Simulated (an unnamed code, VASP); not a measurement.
# Se (Selenium): VASP beside the unnamed code, part 2 of 2

Aim: how closely do two programs agree when they are given the same cell, functional and k mesh? The cell is taken from a series of runs on this material, whose earlier steps may have relaxed, scaled, displaced or heated it; both programs get it as it stands.

VASP 6.6.1 and the unnamed code.

So far: The structure; VASP: G0W0 gap, PBE0.

## Step 3: unnamed code: G0W0 gap, PBE0

Level of this step: the unnamed code beside VASP: G0W0 on Kohn-Sham DFT, plane waves, PBE0 (unnamed code).

The unnamed code runs on its PAW soft_1 files.

The same cell, functional and mesh now go to the unnamed code, which takes its cutoff from its data sets.

Contents of input.yaml:

```yaml
crystal:
  lattice:
    - [4.3662, 0.0, 0.0]
    - [-2.1831, 3.781240118, 0.0]
    - [0.0, 0.0, 4.9536]
  atoms:
    - { symbol: Se, position: [0.2254, 0.0, 0.3333333333] }
    - { symbol: Se, position: [0.0, 0.2254, 0.6666666667] }
    - { symbol: Se, position: [0.7746, 0.7746, 0.0] }
kpoints:
  mp_grid: { grid: [6, 6, 4] }
hamiltonian:
  xc: pbe0
  pseudopotentials: { kind: paw, paw: { folder: soft_1 } }
scf:
  occupations: { method: fixed }
gw:
  n_empty_bands: 185
  ecut_chi: 100
  qp_bands: [v2, c2]
  qp_kpoints: band_edges
  screening: { model: contour_deformation }
```

Started as:

```bash
> dft run input.yaml --threads 2 --pin off --max-ram 92160MiB --backend cuda --events-out ev --progress --plain --runs-dir out --devices 1 --max-vram 13GiB
```

Numbers of over 12 decimals in the logs are rounded to 6 here.

Log:

```text
GPUs: using 1 of 1 available (devices: 1).
Engine: dft, x86_64-unknown-linux-gnu
Pseudopotentials: kind: paw
Pseudopotential: Se, paw, valence charge 16, recommended cutoff 420 eV (normal), soft_1/Se.paw
Functional definition: PBE0
  parameter a = 0.25
  parameter kappa = 0.804
  parameter beta = 0.066725
  exchange = (1 - a)*pbe_x(kappa = kappa, mu = beta*pi^2/3) + a*exact_x
  correlation = pbe_c(beta = beta)
davidson cushion auto → on  (no smearing: the cushion is to keep the highest requested band from converging to the state above it; pin scf.eigensolver.cushion to override)
device memory: the entry about to start is reckoned to put 0.9 GiB on a device that reports 37.7 GiB free (of which the cap on the GPU budget leaves the run 13.0 GiB)
GPU FFT provider: cuFFT
GPU libraries: cuBLAS 13.8.2, cuFFT 12.4.0, cuSOLVER 12.3.4
Crystal: 3 atoms, lattice volume = 81.782 Å³
Basis set: ecut = 420 eV, 1583 PW (Γ)
Bands: 29, of which v1, the nominal top of the filled ones, is band 24 counted from 1 (23 counted from 0)
Symmetry: 6 space group operations
Space group: P3121 (ITA 152), of the structure as read, at distance tolerance 4.3e-5 Å
k-points: 24 of 144 (time reversal used)
Non-local potential: Se, projectors of the file, l = 0: 2, l = 1: 2, l = 2: 3, l = 3: 1
PAW form: soft (Blöchl's): semilocal exchange-correlation on the pseudo side does not see the compensation charge
PAW frozen core: Se, regenerated for the run's functional, and the local potential with it (the file was generated under x = pbe(κ = 0.804, μ = 0.219515), c = pbe(β = 0.066725))
PAW one-centre angular grid: Se, 590 points (default); XC on 64 Gauss nodes
Initial density: superposition of atomic densities (chi_scale 0.1, normalization cell)
Initial wavefunctions: pseudopotential atomic-orbital guess
GPU buffer pool allocated for 32400 grid points (all kernels)
GPU transforms: local potential and band sums: pruned to the plane-wave sphere, on 30×30×36
Functional: x = pbe(κ = 0.804, μ = 0.219515), c = pbe(β = 0.066725), warm-up for x = 0.75 pbe(κ = 0.804, μ = 0.219515) + 0.25 exact, c = pbe(β = 0.066725)
iter 1 solved again at ethr=8.58e-4 eV; its pass at ethr=1.00e-1 eV (dr2=4.12e-1 eV) is discarded
SCF iter   1: F=—  HF=-16407.299187 eV  |F-HF|=—  |Δ(HF+E_count)|=         —  Δρ=2.79e-2  dr2=3.90e-1  ethr=8.58e-4  ⟨swp⟩=5.6  Hψ=4061  notcnv=0
preconditioner: auto → none  [insulator: Δε(μ)=1.127 eV  Ē_g=10.455 eV  n_scr=20 (ndim 8)  ℏωp=17.4 eV  f_vac=0.063]
SCF iter   2: F=—  HF=-16407.233829 eV  |F-HF|=—  |Δ(HF+E_count)|=   6.54e-2  Δρ=1.24e-2  dr2=7.32e-2  ethr=8.12e-4  ⟨swp⟩=2.0  Hψ=1536  notcnv=0
iter 3 solved again at ethr=2.98e-6 eV; its pass at ethr=1.53e-4 eV (dr2=1.43e-3 eV) is discarded
SCF iter   3: F=—  HF=-16407.229273 eV  |F-HF|=—  |Δ(HF+E_count)|=   4.56e-3  Δρ=1.49e-3  dr2=1.32e-3  ethr=2.98e-6  ⟨swp⟩=4.0  Hψ=3744  notcnv=0
SCF iter   4: F=—  HF=-16407.229073 eV  |F-HF|=—  |Δ(HF+E_count)|=   2.00e-4  Δρ=5.23e-4  dr2=1.22e-4  ethr=2.75e-6  ⟨swp⟩=3.0  Hψ=1789  notcnv=0
SCF iter   5: F=-16407.229094 eV  HF=-16407.229104 eV  |F-HF|=9.13e-6  |Δ(HF+E_count)|=   3.02e-5  Δρ=1.17e-4  dr2=1.09e-5  ethr=2.55e-7  ⟨swp⟩=3.2  Hψ=1877  notcnv=0
SCF 1 stopped early in 5 iterations: F = -16407.229094 eV  dr2 = 1.09e-5
  greatest PAW one-centre occupation: 1.000 electrons in one spin orbital (limit 2), on the Se atom at site 0 (counted from 0), in its partial waves of l = 2
device memory: the entry about to start is reckoned to put 1.6 GiB (of the 1.7 GiB reckoned in all, the device holds 0.1 GiB already) on a device that reports 37.6 GiB free (of which the cap on the GPU budget leaves the run 12.9 GiB)
GPU FFT provider: cuFFT
GPU libraries: cuBLAS 13.8.2, cuFFT 12.4.0, cuSOLVER 12.3.4
Initial density: handed on by an earlier stage of this run
Initial wavefunctions: those handed on with the density
GPU buffer pool allocated for 32400 grid points (all kernels)
GPU transforms: local potential and band sums: pruned to the plane-wave sphere, on 30×30×36
Functional: x = 0.75 pbe(κ = 0.804, μ = 0.219515) + 0.25 exact, c = pbe(β = 0.066725)
Exchange kernel: α = 0.2500, full range, Wigner–Seitz truncation, v(0) = 17749.8524 eV·Å³, q-mesh 6×6×4, nearest image of the exchange supercell L = 19.81 Å, pair-density grid 18×18×24, without the augmentation charges, whose exchange is taken in its separable form by FFT convolution over the k-point mesh (sized by the pseudopotential files, 27×27×36 at the most), smooth part of the exact exchange by density-matrix convolution in up to 3.77 GiB of GPU memory as planned if the GPU has room (build and FFT work areas not counted)
Frozen-core exchange: fock
SCF iter   1: F=—  HF=-16411.228303 eV  |F-HF|=—  |Δ(HF+E_count)|=         —  Δρ=5.06e-3  dr2=1.19e-2  ethr=2.27e-7  ⟨swp⟩=8.2  Hψ=3796  notcnv=0
[...]
hybrid outer 2: dexx = +2.028e-6 eV, tail = 2.36e-7 eV, Δε = 5.22e-3 eV (about 3.40e-4 eV left of the loop's levels)
device memory: the entry about to start is reckoned to put 1.7 GiB on a device that reports 37.7 GiB free (of which the cap on the GPU budget leaves the run 13.0 GiB)
NSCF: frozen V_eff on 24 k-points
Exchange-term sweep: 0 of 24 (spin, k) points
Exchange-term sweep: 2 of 24 (spin, k) points
Exchange-term sweep: 3 of 24 (spin, k) points
Exchange-term sweep: 4 of 24 (spin, k) points
[...]
Exchange-term sweep: 21 of 24 (spin, k) points
Exchange-term sweep: 22 of 24 (spin, k) points
Exchange-term sweep: 23 of 24 (spin, k) points
Exchange-term sweep: 24 of 24 (spin, k) points
G₀W₀ screening: q 1/24
[... further progress lines ...]
hybrid SCF converged: 2 outer / 10 inner (+5 warm-up), last move |dexx| = 2.03e-6 eV, tail = 2.36e-7 eV
Stability not checked: this state was not tested for a lower state beside it, because the functional holds exact exchange (a hybrid, or Hartree-Fock), whose exchange loop this test does not read (fock_operator; see scf.lower_state_search)
Free energy (F): -16411.238771 eV
Frozen-core exchange: fock
Harris-Foulkes:  -16411.238771 eV  (|F-HF|=1.61e-8)
Internal energy: -16411.238771 eV  (E = F + TS)
E sigma→0 (E₀):  -16411.238771 eV
Fermi energy:    5.735721 eV
--- Per-component energies (eV) ---
  E_band       = -1412.873776
  E_kinetic    = 327.011463
  E_local      = -8414.984743  (includes V_loc(G=0)·N_el)
  E_nonlocal   = -1063.600572
  E_hartree    = 4368.358813
  E_xc         = -195.913799
  E_vxc        = -207.999354  (∫ρ·V_xc dr)
  E_exx        = -224.088067  (= α·E_x^exact, valence–valence)
  E_paw        = -6223.159380  (= ΣΔE_a)
  E_vpaw       = -341.842307  (= ΣTr[D̂ρ^β])
  E_aug_tail   = -0.001118  (compensation charges beyond the density's cutoff)
  E_ewald      = -4981.574654
  E_core_change = -3.286713  (= ΣΔE_core)
  E_smearing   = -0.000000  (= −TS)
  E_closure    = -0.000000  (closes the sum)
  Σ components = -16411.238771   (vs F -16411.238771, Δ=0.00e0)
--- Band table (eV; the first three rows and the last of 24) ---
  k-point 0: bands = [... 20 lower, 1.5946, 3.2821, 3.2821, 5.0803, 9.1462, 9.1462]
  k-point 1: bands = [... 20 lower, 1.9279, 3.4155, 3.8124, 4.6283, 8.6244, 8.7124]
  k-point 2: bands = [... 20 lower, 2.0213, 3.8642, 3.8642, 4.3101, 8.3356, 8.3356]
  k-point 23: bands = [... 20 lower, 0.1834, 4.5313, 5.4439, 5.4439, 8.1628, 10.0007]
  guard bands above this table: 3 of the run's 29 bands. The solve was not asked for them (output.publish_guard_bands: true or output.eigenvalues: true publishes all)
--- G₀W₀: contour deformation, 6 samples at zero and on the imaginary axis and 1 off it, 144 q-points, 185 empty bands' worth ---
  eigenvalues of the whole cell's RPA ε∞ on this k-mesh (on a slab, of 1 + 4πα/V) = 5.3648, 5.3648, 8.0143; static W/v taken at q = 0 is 0.156114
  bands read: the sum over 209 bands ends inside a degenerate multiplet in 1 slot, whose members it reads at an even weight; the widest, k=23: bands 209 to 210 (counted from 1) at 1/2 each
  gw.qp_kpoints: band_edges: 12 of 24 stored k-points solved, in 1 pass; an edge of the gap read off the rows below is read off those points alone
    valence top: of the k-points left out ik 18 came nearest to being solved in a further pass, in band 24 (counted from 1, as in the quasiparticle table): it holds the edge there only if its correction is more favourable than any solved in that band by at least 0.607 eV; those differ by 0.026 eV
    conduction bottom: of the k-points left out ik 4 came nearest to being solved in a further pass, in band 25 (counted from 1, as in the quasiparticle table): it holds the edge there only if its correction is more favourable than any solved in that band by at least 0.422 eV; those differ by 0.127 eV
    ik  band        ε_KS         Σx   Σc(E_QP)       V_xc       Z   E_QP_lin       E_QP  E_QP is
     0    23      3.2821   -17.2755     2.3240   -15.0915  0.7562     3.4218     3.4222  root
     0    24      5.0803   -17.7634     1.8896   -15.9916  0.7790     5.1979     5.1982  root
     0    25      9.1462   -10.4028    -3.7051   -14.0812  0.7847     9.1196     9.1196  root
     0    26      9.1462   -10.4028    -3.7051   -14.0812  0.7847     9.1196     9.1196  root
     1    23      3.8124   -17.4409     2.1681   -15.4039  0.7666     3.9432     3.9435  root
     1    24      4.6283   -17.4826     1.9528   -15.6509  0.7747     4.7491     4.7494  root
     1    25      8.6244    -9.4349    -3.5023   -12.8569  0.7985     8.5442     8.5441  root
     1    26      8.7124   -10.3056    -3.5032   -13.7663  0.7891     8.6700     8.6700  root
     2    23      3.8642   -17.0311     2.0980   -15.0606  0.7645     3.9913     3.9916  root
     2    24      4.3101   -17.6571     2.0450   -15.7374  0.7734     4.4352     4.4355  root
     2    25      8.3356    -9.0932    -3.3932   -12.3779  0.8029     8.2272     8.2270  root
     2    26      8.3356    -9.0932    -3.3932   -12.3779  0.8029     8.2272     8.2270  root
     3    23      3.7866   -17.6194     1.9433   -15.8065  0.7702     3.9167     3.9171  root
     3    24      4.8813   -17.6146     1.8774   -15.8528  0.7778     4.9967     4.9969  root
     3    25      9.0108    -9.9303    -3.5837   -13.4607  0.7917     8.9576     8.9575  root
     3    26      9.1250   -10.2263    -3.6245   -13.8113  0.7881     9.0854     9.0854  root
     5    23      4.1071   -17.1462     1.8519   -15.4202  0.7725     4.2327     4.2331  root
     5    24      4.3048   -17.4187     1.9351   -15.6043  0.7736     4.4254     4.4257  root
     5    25      8.5677    -9.9140    -3.3857   -13.2225  0.7967     8.4905     8.4904  root
     5    26      8.7688    -9.9617    -3.4785   -13.3748  0.7923     8.7034     8.7034  root
     7    23      3.7560   -17.4068     1.7927   -15.7441  0.7730     3.8857     3.8861  root
     7    24      4.5753   -17.5564     1.8771   -15.7966  0.7756     4.6925     4.6927  root
     7    25      9.1149    -9.9265    -3.5303   -13.3929  0.7921     9.0510     9.0509  root
     7    26      9.3939    -9.9523    -3.6090   -13.4983  0.7888     9.3310     9.3309  root
[...]
19    23      4.4132   -17.1061     1.6636   -15.5493  0.7785     4.5198     4.5200  root
    19    24      5.4711   -17.4579     1.2391   -16.3287  0.7899     5.5808     5.5810  root
    19    25      8.6194   -11.2228    -3.3892   -14.6114  0.7909     8.6188     8.6188  root
    19    26      9.8315   -10.1790    -3.6893   -13.8103  0.7822     9.7736     9.7736  root
    23    23      5.4439   -17.6350     1.3383   -16.3967  0.7888     5.5439     5.5440  root
    23    24      5.4439   -17.6350     1.3383   -16.3967  0.7888     5.5439     5.5440  root
    23    25      8.1628   -10.8810    -3.3686   -14.2678  0.7966     8.1809     8.1809  root
    23    26     10.0007   -10.3355    -3.7755   -14.0934  0.7782     9.9832     9.9832  root
```

The job ended after 1.7 min (1 × NVIDIA H100 80GB HBM3 (shared by up to 6 runs) with 2 threads of AMD EPYC 7R13 (Zen 3), shared host; peak memory 1.8 GiB).

Reading the cycles: dr2 is the Hartree energy of the density residual (eV), the measure of convergence; HF is the Harris–Foulkes estimate of the energy, which meets the free energy F at convergence.

## Step 4: Side by side

Known differences besides the potentials themselves: exact exchange at q = 0 is treated differently, which shows on coarse meshes; VASP keeps PBE cores, the unnamed code makes them for the functional; fixed occupations in the unnamed code, narrow Gaussian smearing in VASP; the data sets hold 48 valence electrons in the unnamed code (on its PAW soft_1 files) and 18 in VASP; the cutoff is 420 eV in the unnamed code and 300 eV in VASP; the unnamed code integrates over frequency by contour deformation, VASP on a grid of NOMEGA points; the unnamed code's G0W0 levels solve the quasiparticle equation, VASP's are linearised. Total energies have different zeros and are not compared.

Both answers:

```
                   quantity  unnamed  VASP  difference
  G0W0 gap on the mesh (eV)    2.34  2.32       +0.02
Kohn-Sham gap under it (eV)    2.43  2.43        0.00
```

## Step 5: Summary of results

* difference in G0W0 gap on the mesh (G0W0 gap, PBE0): 0.015 eV

What this shows: The difference in G0W0 gap on the mesh is 0.015 eV (G0W0 gap, PBE0). The data sets hold unlike numbers of valence electrons (48 in the unnamed code and 18 in VASP), so part of the differences may come from the potentials. Such differences can come from data sets, numerical settings and the points named under the comparisons, not from the functional's error against experiment.

[Lines on the potential files, build, host, timing and source positions are cut from VASP's logs without a mark.]

[Logs are printed without paths, hosts, clocks, repeated set-up lines and the standing remarks that a program may print on its own settings, such as how far it seeks lower states.]

[Hosts, paths, dates, database ids (printed as entryN), source tags and the programs' standing remarks are cut or masked in the printed files.]

[VASP runs that did not converge can be left out without a line of their own.]
